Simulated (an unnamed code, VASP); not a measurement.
# Li32O15 (V_O): VASP beside the unnamed code

One calculation is typed for both programs; each brings its own data sets. How far apart do they land? The cell is taken from a series of runs on this material, whose earlier steps may have relaxed, scaled, displaced or heated it; both programs get it as it stands.

Program: the unnamed code. Level of theory: plane waves, with VASP 6.6.1 beside it; PBE0. Results are calculated unless marked as measured.

## (1) Starting point

The cell holds 47 atoms: 32 Li and 15 O. Cell: a = 7.933 Å, b = 7.933 Å, c = 7.933 Å, α = 109.5°, β = 109.5°, γ = 109.5°. It derives from Li2O (Li2O (Fm-3m)). Nearest the centre at fractional (0.500, 0.250, 0.250): Li26 at 2.15 Å, Li31 at 2.16 Å, Li14 at 2.16 Å, Li25 at 2.16 Å, Li5 at 2.16 Å, Li11 at 2.16 Å, Li22 at 2.16 Å, Li10 at 2.17 Å. The cell carries charge +1.

As a file:

```xyz
47
Lattice="-4.5800 4.5800 4.5800 4.5800 -4.5800 4.5800 4.5800 4.5800 -4.5800" Properties=species:S:1:pos:R:3 pbc="T T T"
Li    1.1431    1.1557    7.9876
Li    1.1427    7.9948    1.1497
Li    5.7235    1.1699   -1.1573
Li    5.7227   -1.1499    1.1638
Li    7.9142    1.0433    1.0359
Li    3.4422    3.4151   -1.1573
Li    3.4595    1.1545    1.1496
Li    3.4418   -1.1503    3.4077
Li    5.7087    1.1555    3.4234
Li    1.2508    3.5402    1.0379
Li    1.2557    1.0430    3.5344
Li    5.7075    3.4302    1.1490
Li   -1.1380    5.7498    1.1504
Li   -1.2485    3.5413    3.5347
Li   -1.1379    1.1556    5.7423
Li    3.4577    3.4292    3.4222
Li   -1.1335    7.9946    1.1469
Li    3.4481    1.1691   -1.1540
Li    3.4467   -1.1491    1.1627
Li   -1.1322    1.1545    7.9875
Li    5.7177   -1.1481    3.4082
Li    1.2504    1.0446    1.0371
Li    5.7174    3.4149   -1.1546
Li    5.7046    1.1547    1.1470
Li    3.3361   -1.0403    5.6178
Li    3.3378    5.6244   -1.0474
Li    3.4616    3.4302    1.1466
Li    3.4643    1.1540    3.4257
Li    5.7030    3.4315    3.4243
Li    1.1384    5.7490    1.1476
Li    1.2491    3.5398    3.5343
Li    1.1380    1.1549    5.7428
O     0.0030    0.0048   -0.0016
O     0.0030    6.8725    2.2867
O     0.0030    4.5789    4.5723
O     0.0025    2.2930    6.8656
O     2.2966    4.5855   -2.2946
O     2.2901    2.2921   -0.0014
O     2.2908    0.0055    2.2858
O     2.2965   -2.2879    4.5788
O     0.0033    4.5792   -0.0010
O     0.0034    0.0058    4.5722
O     4.5833    2.2928    2.2855
O    -2.2843    4.5790    2.2860
O    -2.2841    2.2920    4.5722
O     2.2891    4.5790    2.2855
O     2.2901    2.2922    4.5727
```

## (2) the unnamed code: single point, PBE0

The unnamed code runs on its default PAW (the set named soft_2) files.

With cell and atoms fixed, the geometry can't cause a difference; cores, projectors, grids and the points listed under the comparison can.

Contents of input.yaml:

```yaml
crystal:
  checkpoint: "../qp1_M1.relax.run"
  host: checkpoint
total_charge: 1
basis:
  ecutwfc: 420
  xc_grid: 2
hamiltonian:
  xc: pbe0
kpoints:
  mp_grid: { grid: [1, 1, 1] }
magnetization:
  spin_polarized: true
  initial_magnetization: 1
  spin_locking: { lock_magnetization: hard }
scf:
  occupations: { method: fermi_dirac, width: 0.01 }
  max_iter: 100
output:
  forces: true
  charged_corrections:
    epsilon: 2.94
    static_epsilon: 7.46
    defect_position: [0.5, 0.25, 0.25]
  eigenvalues: true
  eigenstates: { localisation: true }
  populations: true
  efg: {}
  write_density: true
  write_potential: true
  volumetric_format: npy
checkpoint:
  read: "../qp1_M1.relax.run"
  write: "../qp1_M1.hyb.run"
  compress: false
  write_wavefunctions: false
  write_every: 100000
```

The run is started by

```sh
$ dft run input.yaml --threads 4 --pin off --max-ram 9420MiB --backend cpu --events-out ev --progress --plain --runs-dir out
```

Numbers of over 12 decimals in the logs are rounded to 6 here.

The log of the run:

```text
Warning: checkpoint.read: hamiltonian.xc differs: saved pbesol, current pbe0; the SCF iterates under this deck's functional from the saved state
crystal.checkpoint: the structure is that of <dir>, a `relax` run, at its step 4: its result, under pbesol at a charge of 1 e; 47 atoms read, 0 with a starting moment; this deck's functional is pbe0; crystal.structure_sha256 for this input is
Engine: dft, aarch64-unknown-linux-gnu
Pseudopotentials: kind: paw
Pseudopotential: Li, paw, valence charge 3, recommended cutoff 420 eV (normal), Li.paw
Pseudopotential: O, paw, valence charge 6, recommended cutoff 420 eV (normal), O.paw
Functional definition: PBE0
  parameter a = 0.25
  parameter kappa = 0.804
  parameter beta = 0.066725
  exchange = (1 - a)*pbe_x(kappa = kappa, mu = beta*pi^2/3) + a*exact_x
  correlation = pbe_c(beta = beta)
Crystal: 47 atoms, lattice volume = 384.279 Å³
Basis set: ecut = 420 eV, 7635 PW (Γ), exchange–correlation on 108×108×108 points (8 copies of the dense FFT grid, shifted against one another)
Bands: 140, of which v1, the nominal top of the filled ones, is band 93 counted from 1 (92 counted from 0)
Symmetry: 1 space group operations
Space group: P1 (ITA 1), of the structure as read, at distance tolerance 7.3e-5 Å
Magnetic group: BNS 1.1 (UNI 1), of the structure as read, at distance tolerance 7.3e-5 Å
k-points: 1
Non-local potential: Li, projectors of the file, l = 0: 3, l = 1: 2, l = 2: 1
Non-local potential: O, projectors of the file, l = 0: 2, l = 1: 2, l = 2: 1
PAW form: soft (Blöchl's): semilocal exchange-correlation on the pseudo side does not see the compensation charge
PAW frozen core: O, regenerated for the run's functional, and the local potential with it (the file was generated under x = pbe(κ = 0.804, μ = 0.219515), c = pbe(β = 0.066725))
PAW one-centre angular grid: Li, 110 points (default); XC on 64 Gauss nodes
PAW one-centre angular grid: O, 110 points (default); XC on 64 Gauss nodes
Initial density: read from a saved state, or passed on in memory by an earlier SCF of this step, an earlier step, the calling program or the single point that the run made first
Starting moments: Σ|m| = 1 μB on 47 of 47 sites; this step starts from the density that it was given
Initial wavefunctions: pseudopotential atomic-orbital guess
Functional: x = pbe(κ = 0.804, μ = 0.219515), c = pbe(β = 0.066725), warm-up for x = 0.75 pbe(κ = 0.804, μ = 0.219515) + 0.25 exact, c = pbe(β = 0.066725)
iter 1 solved again at ethr=2.63e-4 eV; its pass at ethr=1.00e-1 eV (dr2=4.87e-1 eV) is discarded
SCF iter   1: F=—  HF=-15111.647446 eV  |F-HF|=—  |Δ(HF+E_count)|=         —  Δρ=6.20e-3 (↑6.20e-3 ↓6.02e-3)  dr2=4.74e-1  dr2_m=9.65e-5  M=1.000 μB ∫|m|=1.024 μB  β_m=0.30  ethr=2.63e-4  ⟨swp⟩=12.0  Hψ=2180  notcnv=0  reapply=2
preconditioner: auto → none  [insulator: Δε(μ)=3.249 eV  Ē_g=15.167 eV  σ=0.010 eV  W_gap=1.00  n_scr=86 (ndim 8)  ℏωp=20.8 eV  f_vac=0.000  D(μ)=0.00/eV (n_scr^D=0)]
iter 2 solved again at ethr=3.55e-6 eV; its pass at ethr=2.56e-4 eV (dr2=6.57e-3 eV) is discarded
SCF iter   2: F=—  HF=-15111.515201 eV  |F-HF|=—  |Δ(HF+E_count)|=   1.32e-1  Δρ=9.53e-4 (↑9.53e-4 ↓9.17e-4)  dr2=6.28e-3  dr2_m=6.39e-5  M=1.000 μB ∫|m|=1.025 μB  β_m=0.32  ethr=3.55e-6  ⟨swp⟩=12.0  Hψ=1405  notcnv=0  defer=8
SCF iter   3: F=—  HF=-15111.506951 eV  |F-HF|=—  |Δ(HF+E_count)|=   8.25e-3  Δρ=5.75e-4 (↑5.75e-4 ↓5.49e-4)  dr2=2.04e-3  dr2_m=3.24e-5  M=1.000 μB ∫|m|=1.025 μB  β_m=0.52  ethr=3.39e-6  ⟨swp⟩=7.0  Hψ=667  notcnv=0  defer=10
SCF iter   4: F=-15111.502914 eV  HF=-15111.502970 eV  |F-HF|=5.54e-5  |Δ(HF+E_count)|=   3.98e-3  Δρ=9.71e-5 (↑8.20e-5 ↓9.71e-5)  dr2=9.38e-5  dr2_m=3.83e-6  M=1.000 μB ∫|m|=1.025 μB  ethr=1.11e-6  ⟨swp⟩=5.0  Hψ=715  notcnv=0  defer=7
SCF 1 stopped early in 4 iterations: F = -15111.502914 eV  dr2 = 9.38e-5
  greatest PAW one-centre occupation: 1.000 electrons in one spin orbital (limit 2), on the Li atom at site 10 (counted from 0), in its partial waves of l = 0
Initial density: handed on by an earlier stage of this run
Initial wavefunctions: those handed on with the density
Functional: x = 0.75 pbe(κ = 0.804, μ = 0.219515) + 0.25 exact, c = pbe(β = 0.066725)
Exchange kernel: α = 0.2500, full range, Wigner–Seitz truncation, v(0) = 1832.7132 eV·Å³, q-mesh 1×1×1, nearest image of the exchange supercell L = 7.93 Å, pair-density grid 32×32×32, without the augmentation charges, whose exchange is taken in its separable form (sized by the pseudopotential files, 45×45×45 at the most)
Frozen-core exchange: fock
SCF iter   1: F=—  HF=-15113.573824 eV  |F-HF|=—  |Δ(HF+E_count)|=         —  Δρ=2.98e-3 (↑2.98e-3 ↓2.97e-3)  dr2=1.39e-1  dr2_m=4.38e-5  M=1.000 μB ∫|m|=1.028 μB  β_m=0.30  ethr=5.07e-7  ⟨swp⟩=14.5  Hψ=1494  notcnv=0
[...]
atom  29  Li V_zz =    -0.038629   η = 0.3490   by run symmetry: allowed
            electrostatic potential = -167.467999 V   contact ρ = 94.248344 e/Å³   contact ρ_s (e/Å³): all electrons +0.006047, valence +0.005961
  atom  30  Li V_zz =    -0.035015   η = 0.4663   by run symmetry: allowed
            electrostatic potential = -167.464418 V   contact ρ = 94.247758 e/Å³   contact ρ_s (e/Å³): all electrons +0.006043, valence +0.005956
  atom  31  Li V_zz =    +0.346554   η = 0.0089   by run symmetry: allowed
            electrostatic potential = -167.211472 V   contact ρ = 94.273948 e/Å³   contact ρ_s (e/Å³): all electrons +0.086672, valence +0.082929
  atom  32  Li V_zz =    -0.035613   η = 0.4608   by run symmetry: allowed
            electrostatic potential = -167.460978 V   contact ρ = 94.247624 e/Å³   contact ρ_s (e/Å³): all electrons +0.006030, valence +0.005943
  atom  33  O  V_zz =    +0.281725   η = 0.7109   by run symmetry: allowed
            electrostatic potential = -619.242114 V   contact ρ = 2151.055964 e/Å³   contact ρ_s (e/Å³): all electrons +0.063124, valence +0.067168
  atom  34  O  V_zz =    -0.176021   η = 0.0280   by run symmetry: allowed
            electrostatic potential = -619.390253 V   contact ρ = 2150.907272 e/Å³   contact ρ_s (e/Å³): all electrons +0.097791, valence +0.094269
  atom  35  O  V_zz =    +0.293121   η = 0.7517   by run symmetry: allowed
            electrostatic potential = -619.241229 V   contact ρ = 2151.054487 e/Å³   contact ρ_s (e/Å³): all electrons +0.063161, valence +0.067211
  atom  36  O  V_zz =    -0.177879   η = 0.0280   by run symmetry: allowed
            electrostatic potential = -619.388034 V   contact ρ = 2150.905737 e/Å³   contact ρ_s (e/Å³): all electrons +0.097779, valence +0.094258
  atom  37  O  V_zz =    +0.293906   η = 0.7356   by run symmetry: allowed
            electrostatic potential = -619.241427 V   contact ρ = 2151.054710 e/Å³   contact ρ_s (e/Å³): all electrons +0.063165, valence +0.067195
  atom  38  O  V_zz =    +0.284426   η = 0.7317   by run symmetry: allowed
            electrostatic potential = -619.242270 V   contact ρ = 2151.056589 e/Å³   contact ρ_s (e/Å³): all electrons +0.063175, valence +0.067204
  atom  39  O  V_zz =    +0.276028   η = 0.7420   by run symmetry: allowed
            electrostatic potential = -619.240749 V   contact ρ = 2151.054665 e/Å³   contact ρ_s (e/Å³): all electrons +0.063160, valence +0.067213
  atom  40  O  V_zz =    +0.288807   η = 0.7331   by run symmetry: allowed
            electrostatic potential = -619.240794 V   contact ρ = 2151.054447 e/Å³   contact ρ_s (e/Å³): all electrons +0.063233, valence +0.067280
  atom  41  O  V_zz =    +0.288361   η = 0.7063   by run symmetry: allowed
            electrostatic potential = -619.241192 V   contact ρ = 2151.054777 e/Å³   contact ρ_s (e/Å³): all electrons +0.063044, valence +0.067057
  atom  42  O  V_zz =    +0.290696   η = 0.7504   by run symmetry: allowed
            electrostatic potential = -619.241699 V   contact ρ = 2151.055647 e/Å³   contact ρ_s (e/Å³): all electrons +0.063256, valence +0.067311
  atom  43  O  V_zz =    -0.177403   η = 0.0490   by run symmetry: allowed
            electrostatic potential = -619.390156 V   contact ρ = 2150.906669 e/Å³   contact ρ_s (e/Å³): all electrons +0.097760, valence +0.094239
  atom  44  O  V_zz =    +0.293363   η = 0.7412   by run symmetry: allowed
            electrostatic potential = -619.240806 V   contact ρ = 2151.054228 e/Å³   contact ρ_s (e/Å³): all electrons +0.063060, valence +0.067099
  atom  45  O  V_zz =    +0.297074   η = 0.7458   by run symmetry: allowed
            electrostatic potential = -619.241592 V   contact ρ = 2151.054620 e/Å³   contact ρ_s (e/Å³): all electrons +0.063044, valence +0.067069
  atom  46  O  V_zz =    +0.299002   η = 0.7158   by run symmetry: allowed
            electrostatic potential = -619.242344 V   contact ρ = 2151.056349 e/Å³   contact ρ_s (e/Å³): all electrons +0.063230, valence +0.067264
  atom  47  O  V_zz =    +0.284423   η = 0.7148   by run symmetry: allowed
            electrostatic potential = -619.240395 V   contact ρ = 2151.053577 e/Å³   contact ρ_s (e/Å³): all electrons +0.063064, valence +0.067100
--- Charged-cell corrections in eV (Makov–Payne, q = +1.000 e, ε = 2.940 of the electrons, 7.460 with the ions) ---
  F (periodic)     = -15113.588140  (uncorrected; the corrections below are reported, never added to it)
  E_corr1          = +0.972953  (monopole, q²α_M/2εL)
  F Makov-Payne    = n/a  (the rows are of the electrons' constant alone; dft place-levels tells what screens the charge)
  no potential alignment in this run, which stands beside a crystal: run the host's input off dft write-host-input, and read the two finished runs by dft place-levels (neither reads a slab, a wire or a sheet, whose cell leaves a vacuum)
--- Band table (eV) ---
  k-point 0 ↑: bands = [... 89 lower, 1.2516, 1.2519, 1.2521, 3.6051, 8.8100, 8.8396, 8.8402, 9.6698, ... 43 higher]
  k-point 0 ↓: bands = [... 89 lower, 1.2571, 1.2574, 1.2576, 6.5485, 8.8710, 8.9161, 8.9167, 10.3479, ... 43 higher]
--- Löwdin populations: 47 sites ---
  site symbol       q [e]    m [muB]
     0     Li      2.2654     0.0013
     1     Li      2.2654     0.0013
     2     Li      2.2654     0.0013
     3     Li      2.2654     0.0013
     4     Li      2.3013     0.0685
     5     Li      2.2654     0.0013
     6     Li      2.2654     0.0013
     7     Li      2.2654     0.0013
     8     Li      2.2653     0.0013
     9     Li      2.3017     0.0690
    10     Li      2.3010     0.0681
    11     Li      2.2654     0.0013
    12     Li      2.2654     0.0013
    13     Li      2.3010     0.0682
    14     Li      2.2654     0.0013
    15     Li      2.2654     0.0013
    16     Li      2.2653     0.0012
    17     Li      2.2653     0.0012
    18     Li      2.2653     0.0012
    19     Li      2.2653     0.0012
    20     Li      2.2653     0.0012
    21     Li      2.3025     0.0698
    22     Li      2.2653     0.0012
    23     Li      2.2653     0.0012
[...]
39      O      7.3080     0.0084
    40      O      7.3080     0.0083
    41      O      7.3079     0.0084
    42      O      7.3137    -0.0002
    43      O      7.3080     0.0083
    44      O      7.3079     0.0083
    45      O      7.3079     0.0084
    46      O      7.3080     0.0083
  spilling = 0.013946 (of n_electrons = 185.000000)
```

Run time: 52 s. Hardware: 4 threads of Arm Neoverse V1, shared host; peak memory 1 GiB.

Reading the cycles: dr2 is the Hartree energy of the density residual (eV), the measure of convergence; HF is the Harris–Foulkes estimate of the energy, which meets the free energy F at convergence.

(Part 1 of 2 ends here.)

[Lines on the potential files, build, host, timing and source positions are cut from VASP's logs without a mark.]

[Logs are printed without paths, hosts, clocks, repeated set-up lines and the standing remarks that a program may print on its own settings, such as how far it seeks lower states.]

[Hosts, paths, dates, database ids (printed as entryN), source tags and the programs' standing remarks are cut or masked in the printed files.]

[VASP runs that did not converge can be left out without a line of their own.]
